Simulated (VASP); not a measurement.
# HfGeS (P4/nmm) in VASP: notebook

Runs on HfGeS. Level: PBEsol. Tasks: single point.

Program: VASP 6.6.1. These are calculated values, not measurements. Logs are shortened: lines on timing, memory, paths and dates and some standing lists are left out, and cuts for length are marked.

### Step 1. The cell of the first run

Symmetry: P4/nmm, No. 129, tetragonal system. Conventional cell: a = 3.477 Å, b = 3.477 Å, c = 7.662 Å, α = 90.00°, β = 90.00°, γ = 90.00°. Hf (site symmetry 4mm) has 5 S at 2.59 to 2.62 Å and 4 Ge at 2.74 Å and 4 Hf at 3.48 Å within 3.5 Å. Ge (site symmetry -4m2) has 4 Ge at 2.46 Å and 4 Hf at 2.74 Å within 3.2 Å. Within 3.5 Å of S (site symmetry 4mm) lie 5 Hf at 2.59 to 2.62 Å and 8 S at 3.06 to 3.48 Å and 4 Ge at 3.40 Å.

### Step 2. Single point, PBEsol (equal strain along all axes, cell held: -3.0 %, then relaxed in part)

The input, INCAR:

```
SYSTEM = HfGeS
ALGO = Normal
EDIFF = 1E-6
ENCUT = 520
GGA = PS
ISIF = 2
ISMEAR = 0
LASPH = .TRUE.
LCHARG = .FALSE.
LREAL = .FALSE.
LWAVE = .FALSE.
NBANDS = 39
NELM = 60
PREC = Accurate
SIGMA = 0.1
```

The input, KPOINTS:

```
k-points
0
G
  10 10 6
  0 0 0
```

The input, POSCAR:

```
HfGeS
1.0
    3.4772640048      0.0000000000      0.0000000000
    0.0000000000      3.4772640048      0.0000000000
    0.0000000000      0.0000000000      7.6618873203
Hf Ge S
2 2 2
Direct
    0.0000000000      0.5000000000      0.2767817315
    0.5000000000      0.0000000000      0.7232182685
    0.0000000000      0.0000000000      0.0000000000
    0.5000000000      0.5000000000      0.0000000000
    0.0000000000      0.5000000000      0.6183606431
    0.5000000000      0.0000000000      0.3816393569
```

Potentials or basis: VASP PAW PBE potentials, release 64 (Hf_pv, Ge_d, S).

Started as:

```
cat potpaw_PBE.64/Hf_pv/POTCAR potpaw_PBE.64/Ge_d/POTCAR potpaw_PBE.64/S/POTCAR > POTCAR
mpirun -np 1 vasp_std > vasp.out
```

OUTCAR:

```text
SYSTEM = HfGeS
   EDIFF = 1E-6
   ENCUT = 520
   GGA = PS
   ISIF = 2
   ISMEAR = 0
   LASPH = .TRUE.
   LREAL = .FALSE.
   NELM = 60
   PREC = Accurate

 ion  position               nearest neighbor table
   1  0.000  0.500  0.277-   6 2.59   6 2.59   6 2.59   6 2.59   5 2.62   3 2.74   4 2.74   4 2.74
                             3 2.74
   2  0.500  0.000  0.723-   5 2.59   5 2.59   5 2.59   5 2.59   6 2.62   3 2.74   3 2.74   4 2.74
                             4 2.74
   3  0.000  0.000  0.000-   4 2.46   4 2.46   4 2.46   4 2.46   2 2.74   2 2.74   1 2.74   1 2.74

   4  0.500  0.500  0.000-   3 2.46   3 2.46   3 2.46   3 2.46   2 2.74   1 2.74   1 2.74   2 2.74

   5  0.000  0.500  0.618-   2 2.59   2 2.59   2 2.59   2 2.59   1 2.62
   6  0.500  0.000  0.382-   1 2.59   1 2.59   1 2.59   1 2.59   2 2.62

  LATTYP: Found a simple tetragonal cell.
 ALAT       =     3.4772640048
 C/A-ratio  =     2.2034241029

  Lattice vectors:

 A1 = (   3.4772640048,   0.0000000000,   0.0000000000)
 A2 = (   0.0000000000,   3.4772640048,   0.0000000000)
 A3 = (   0.0000000000,   0.0000000000,   7.6618873203)

Analysis of symmetry for initial positions (statically):
=====================================================================
 Subroutine PRICEL returns:
 Original cell was already a primitive cell.

 Routine SETGRP: Setting up the symmetry group for a
 simple tetragonal supercell.

 Subroutine GETGRP returns: Found 16 space group operations
 (whereof  8 operations were pure point group operations)
 out of a pool of 16 trial point group operations.

The static configuration has the point symmetry D_2d.
 The point group associated with its full space group is D_4h.

Analysis of symmetry for dynamics (positions and initial velocities):
=====================================================================
 Subroutine PRICEL returns:
 Original cell was already a primitive cell.

 Routine SETGRP: Setting up the symmetry group for a
 simple tetragonal supercell.

 Subroutine GETGRP returns: Found 16 space group operations
 (whereof  8 operations were pure point group operations)
 out of a pool of 16 trial point group operations.

The dynamic configuration has the point symmetry D_2d.
 The point group associated with its full space group is D_4h.

 Subroutine INISYM returns: Found 16 space group operations
 (whereof  8 operations are pure point group operations),
 and found     1 'primitive' translations

----------------------------------------------------------------------------------------

                                     Primitive cell

  volume of cell :      92.6427

  direct lattice vectors                    reciprocal lattice vectors
     3.477264005  0.000000000  0.000000000     0.287582421  0.000000000  0.000000000
     0.000000000  3.477264005  0.000000000     0.000000000  0.287582421  0.000000000
     0.000000000  0.000000000  7.661887320     0.000000000  0.000000000  0.130516145

  length of vectors
     3.477264005  3.477264005  7.661887320     0.287582421  0.287582421  0.130516145

  position of ions in fractional coordinates (direct lattice)
     0.000000000  0.500000000  0.276781732
     0.500000000  0.000000000  0.723218268
     0.000000000  0.000000000  0.000000000
     0.500000000  0.500000000  0.000000000
     0.000000000  0.500000000  0.618360643
     0.500000000  0.000000000  0.381639357

  ion indices of the primitive-cell ions
   primitive index   ion index
                 1           1
                 2           2
                 3           3
                 4           4
                 5           5
                 6           6

----------------------------------------------------------------------------------------

 KPOINTS: k-points

Automatic generation of k-mesh.
 Grid dimensions read from file:
 generate k-points for:   10   10    6

 Generating k-lattice:

  Cartesian coordinates                     Fractional coordinates (reciprocal lattice)
     0.028758242  0.000000000  0.000000000     0.100000000  0.000000000  0.000000000
     0.000000000  0.028758242  0.000000000     0.000000000  0.100000000  0.000000000
     0.000000000  0.000000000  0.021752691     0.000000000  0.000000000  0.166666667

  Length of vectors
     0.028758242  0.028758242  0.021752691

  Shift w.r.t. Gamma in fractional coordinates (k-lattice)
     0.000000000  0.000000000  0.000000000

 Subroutine IBZKPT returns following result:
 ===========================================

 Found     84 irreducible k-points:

 Following reciprocal coordinates:
            Coordinates               Weight
  0.000000  0.000000  0.000000      1.000000
  0.100000  0.000000  0.000000      4.000000
  0.200000  0.000000  0.000000      4.000000
  0.300000  0.000000  0.000000      4.000000
  0.400000  0.000000  0.000000      4.000000
  0.500000  0.000000  0.000000      2.000000
[... 16 lines left out ...]
  0.100000  0.000000  0.166667      8.000000
  0.200000  0.000000  0.166667      8.000000
 [... further k-points ...]
   k-points           NKPTS =     84   k-points in BZ     NKDIM =     84   number of bands    NBANDS=     39
   number of dos      NEDOS =    301   number of ions     NIONS =      6
   total plane-waves  NPLWV =  47040
   dimension x,y,z NGX =    28 NGY =   28 NGZ =   60
   dimension x,y,z NGXF=    56 NGYF=   56 NGZF=  120
   ions per type =               2   2   2
   NGX,Y,Z   is equivalent  to a cutoff of  13.39, 13.39, 13.02 a.u.
   NGXF,Y,Z  is equivalent  to a cutoff of  26.77, 26.77, 26.04 a.u.
 SYSTEM =  HfGeS
   PREC   = accura    normal or accurate (medium, high low for compatibility)
   ISTART =      0    job   : 0-new  1-cont  2-samecut
   ICHARG =      2    charge: 1-file 2-atom 10-const
   ISPIN  =      1    spin polarized calculation?
   LNONCOLLINEAR =      F non collinear calculations
   LSORBIT =      F    spin-orbit coupling
   LASPH  =      T    aspherical Exc in radial PAW
   ENCUT  =  520.0 eV  38.22 Ry    6.18 a.u.   6.47  6.47 14.25*2*pi/ulx,y,z
   NELM   =     60;   NELMIN=  2; NELMDL= -5     # of ELM steps
   EDIFF  = 0.1E-05   stopping-criterion for ELM
   LREAL  =      F    real-space projection
[... 7 lines left out ...]
   TEBEG  =    0.0;   TEEND  =   0.0 temperature during run
   PSTRESS=    0.0 pullay stress
   NELECT =      60.0000    total number of electrons
   NUPDOWN=      -1.0000    fix difference up-down
   EMIN   =  10.00;   EMAX   =-10.00  energy-range for DOS
   EFERMI =   0.00;   METHOD = LEGACY
   ISMEAR =     0;   SIGMA  =   0.10  broadening in eV -4-tet -1-fermi 0-gaus
   EFERMI_NEDOS =   21; number of points for ismear=-14 and -15
   IALGO  =     38    algorithm
   IMIX   =      4    mixing-type and parameters
     AMIX     =   0.40;   BMIX     =  1.00
     AMIX_MAG =   1.60;   BMIX_MAG =  1.00
  volume/ion in A,a.u.               =      15.44       104.20
  Fermi-wavevector in a.u.,A,eV,Ry     =   1.416407  2.676622 27.296147  2.006210
  Thomas-Fermi vector in A             =   2.537745
   LORBIT       =      0    0 simple, 1 ext, 2 COOP (PROOUT), +10 PAW based schemes
   GGA     = PS    functional components
   LHFCALC =     F    Hartree Fock is set to
   AEXX    =    0.0000 exact exchange contribution
   IVDW    =     0    specifies the selected vdW correction
   LEPSILON=     F    determine dielectric tensor
   LRPA    =     F    only Hartree local field effects (RPA)
 non-spin polarized calculation
 Gauss-broadening in eV      SIGMA  =   0.10
  energy-cutoff  :      520.00
  volume of cell :       92.64
 maximum number of plane-waves:      2524
 NGX is ok and might be reduce to    28
   NGX = 13   NGY = 13   NGZ = 29

 number of electron      59.9999999 magnetization

 Free energy of the ion-electron system (eV)
  ---------------------------------------------------
  ext. energy  EPLUGINS =         0.00000000
  ---------------------------------------------------
  free energy    TOTEN  =       -46.29678435 eV

  energy without entropy =      -46.29064143  energy(sigma->0) =      -46.29371289

 E-fermi :   9.1236     XC(G=0): -12.3037

 val. band max:        9.1172533297   @ k =   0.4000   0.0000   0.0000
 cond. band min:       9.1259081149   @ k =   0.2000   0.0000   0.5000
 fundamental gap:      0.0086547852
 Fermi energy:         9.1235570929

 k-point     1 :       0.0000    0.0000    0.0000
  band No.  band energies     occupation
      1     -22.4542      2.00000
      2     -22.3878      2.00000
      3     -22.3264      2.00000
      4     -22.3264      2.00000
      5     -22.3202      2.00000
      6     -22.3202      2.00000
[... 31 lines left out ...]
     38      13.3896      0.00000
     39      13.4895      0.00000

 k-point     2 :       0.1000    0.0000    0.0000
  band No.  band energies     occupation
      1     -22.4505      2.00000
      2     -22.3869      2.00000
      3     -22.3482      2.00000
      4     -22.3420      2.00000
      5     -22.3239      2.00000
      6     -22.3181      2.00000
[... 31 lines left out ...]
     38      12.4971      0.00000
     39      13.6698      0.00000

 k-point     3 :       0.2000    0.0000    0.0000
  band No.  band energies     occupation
      1     -22.4429      2.00000
      2     -22.4059      2.00000
      3     -22.3962      2.00000
      4     -22.3840      2.00000
      5     -22.3176      2.00000
      6     -22.3126      2.00000
[... 31 lines left out ...]
     38      12.9813      0.00000
     39      13.9821      0.00000

 k-point     4 :       0.3000    0.0000    0.0000
  band No.  band energies     occupation
      1     -22.4765      2.00000
      2     -22.4748      2.00000
      3     -22.4174      2.00000
      4     -22.3833      2.00000
      5     -22.3095      2.00000
      6     -22.3059      2.00000
[... 31 lines left out ...]
     38      12.6788      0.00000
     39      13.2976      0.00000
[... 754 lines left out ...]
     38      13.3298      0.00000
     39      13.3870      0.00000

 k-point    23 :       0.1000    0.0000    0.1667
  band No.  band energies     occupation
      1     -22.4480      2.00000
      2     -22.3896      2.00000
      3     -22.3485      2.00000
      4     -22.3415      2.00000
      5     -22.3243      2.00000
      6     -22.3177      2.00000
[... 31 lines left out ...]
     38      12.6417      0.00000
     39      13.5255      0.00000

 k-point    24 :       0.2000    0.0000    0.1667
  band No.  band energies     occupation
      1     -22.4413      2.00000
      2     -22.4067      2.00000
      3     -22.3956      2.00000
      4     -22.3853      2.00000
      5     -22.3179      2.00000
      6     -22.3122      2.00000
[... 31 lines left out ...]
     38      13.0123      0.00000
     39      13.6855      0.00000

 [... further k-points ...]

------------------------ aborting loop because EDIFF is reached ----------------------------------------

  FORCE on cell =-STRESS in cart. coord.  units (eV):
  Direction    XX          YY          ZZ          XY          YZ          ZX
  --------------------------------------------------------------------------------------
  -------------------------------------------------------------------------------------
  Total        8.5087016      8.5087016      8.8207770      0.0000000      0.0000000      0.0000000
  in kB      147.1508527    147.1508527    152.5479357      0.0000000      0.0000000      0.0000000
  external PRESSURE =     148.9498804 kB  Pullay stress =       0.0000000 kB

 VOLUME and BASIS-vectors are now :
 -----------------------------------------------------------------------------
  energy-cutoff  :      520.00
  volume of cell :       92.64
      direct lattice vectors                 reciprocal lattice vectors
     3.477264005  0.000000000  0.000000000     0.287582421  0.000000000  0.000000000
     0.000000000  3.477264005  0.000000000     0.000000000  0.287582421  0.000000000
     0.000000000  0.000000000  7.661887320     0.000000000  0.000000000  0.130516145

 POSITION                                       TOTAL-FORCE (eV/Angst)
 -----------------------------------------------------------------------------------
      0.00000      1.73863      2.12067        -0.000000      0.000000      0.019255
      1.73863      0.00000      5.54122        -0.000000      0.000000     -0.019255
      0.00000      0.00000      0.00000        -0.000000      0.000000     -0.000000
      1.73863      1.73863      0.00000         0.000000     -0.000000     -0.000000
      0.00000      1.73863      4.73781        -0.000000      0.000000      0.024997
      1.73863      0.00000      2.92408         0.000000      0.000000     -0.024997
 -----------------------------------------------------------------------------------
    total drift:                                0.000000      0.000000     -0.000000

  FREE ENERGIE OF THE ION-ELECTRON SYSTEM (eV)
  ---------------------------------------------------
  free  energy   TOTEN  =       -46.2967843459 eV

  energy  without entropy=      -46.2906414267  energy(sigma->0) =      -46.29371289
```

Wall time 2.5 min (1 thread of AMD EPYC 9R45 (Zen 5), shared host); peak memory 0.36 GiB.

What came out:

```
Free energy            : -46.2968 eV
Pressure               : 14.9 GPa
Largest force          : 0.025 eV/Å
Band gap on the k mesh : zero (bands 30 and 31 overlap by 0.51 eV)
```

Forces on the atoms (eV/Å):
```
Hf   0.000  0.000  0.019
Hf   0.000  0.000 -0.019
Ge   0.000  0.000  0.000
Ge   0.000  0.000  0.000
S    0.000  0.000  0.025
S    0.000  0.000 -0.025
```

Stress tensor (GPa, compression positive):
```
14.72  0.00  0.00
 0.00 14.72  0.00
 0.00  0.00 15.25
```

Caveat: the cell differs from its parent crystal (equal strain along all axes, cell held: -3.0 %, then relaxed in part); the cell stands under pressure; the PAW data sets were made with another functional, which shifts forces and pressure a little; spin-orbit coupling is left out, which moves the levels of the heavy elements.

(Part 1 of 2 ends here.)

The gap in the log of VASP goes by the Fermi energy; the results here count the filled bands.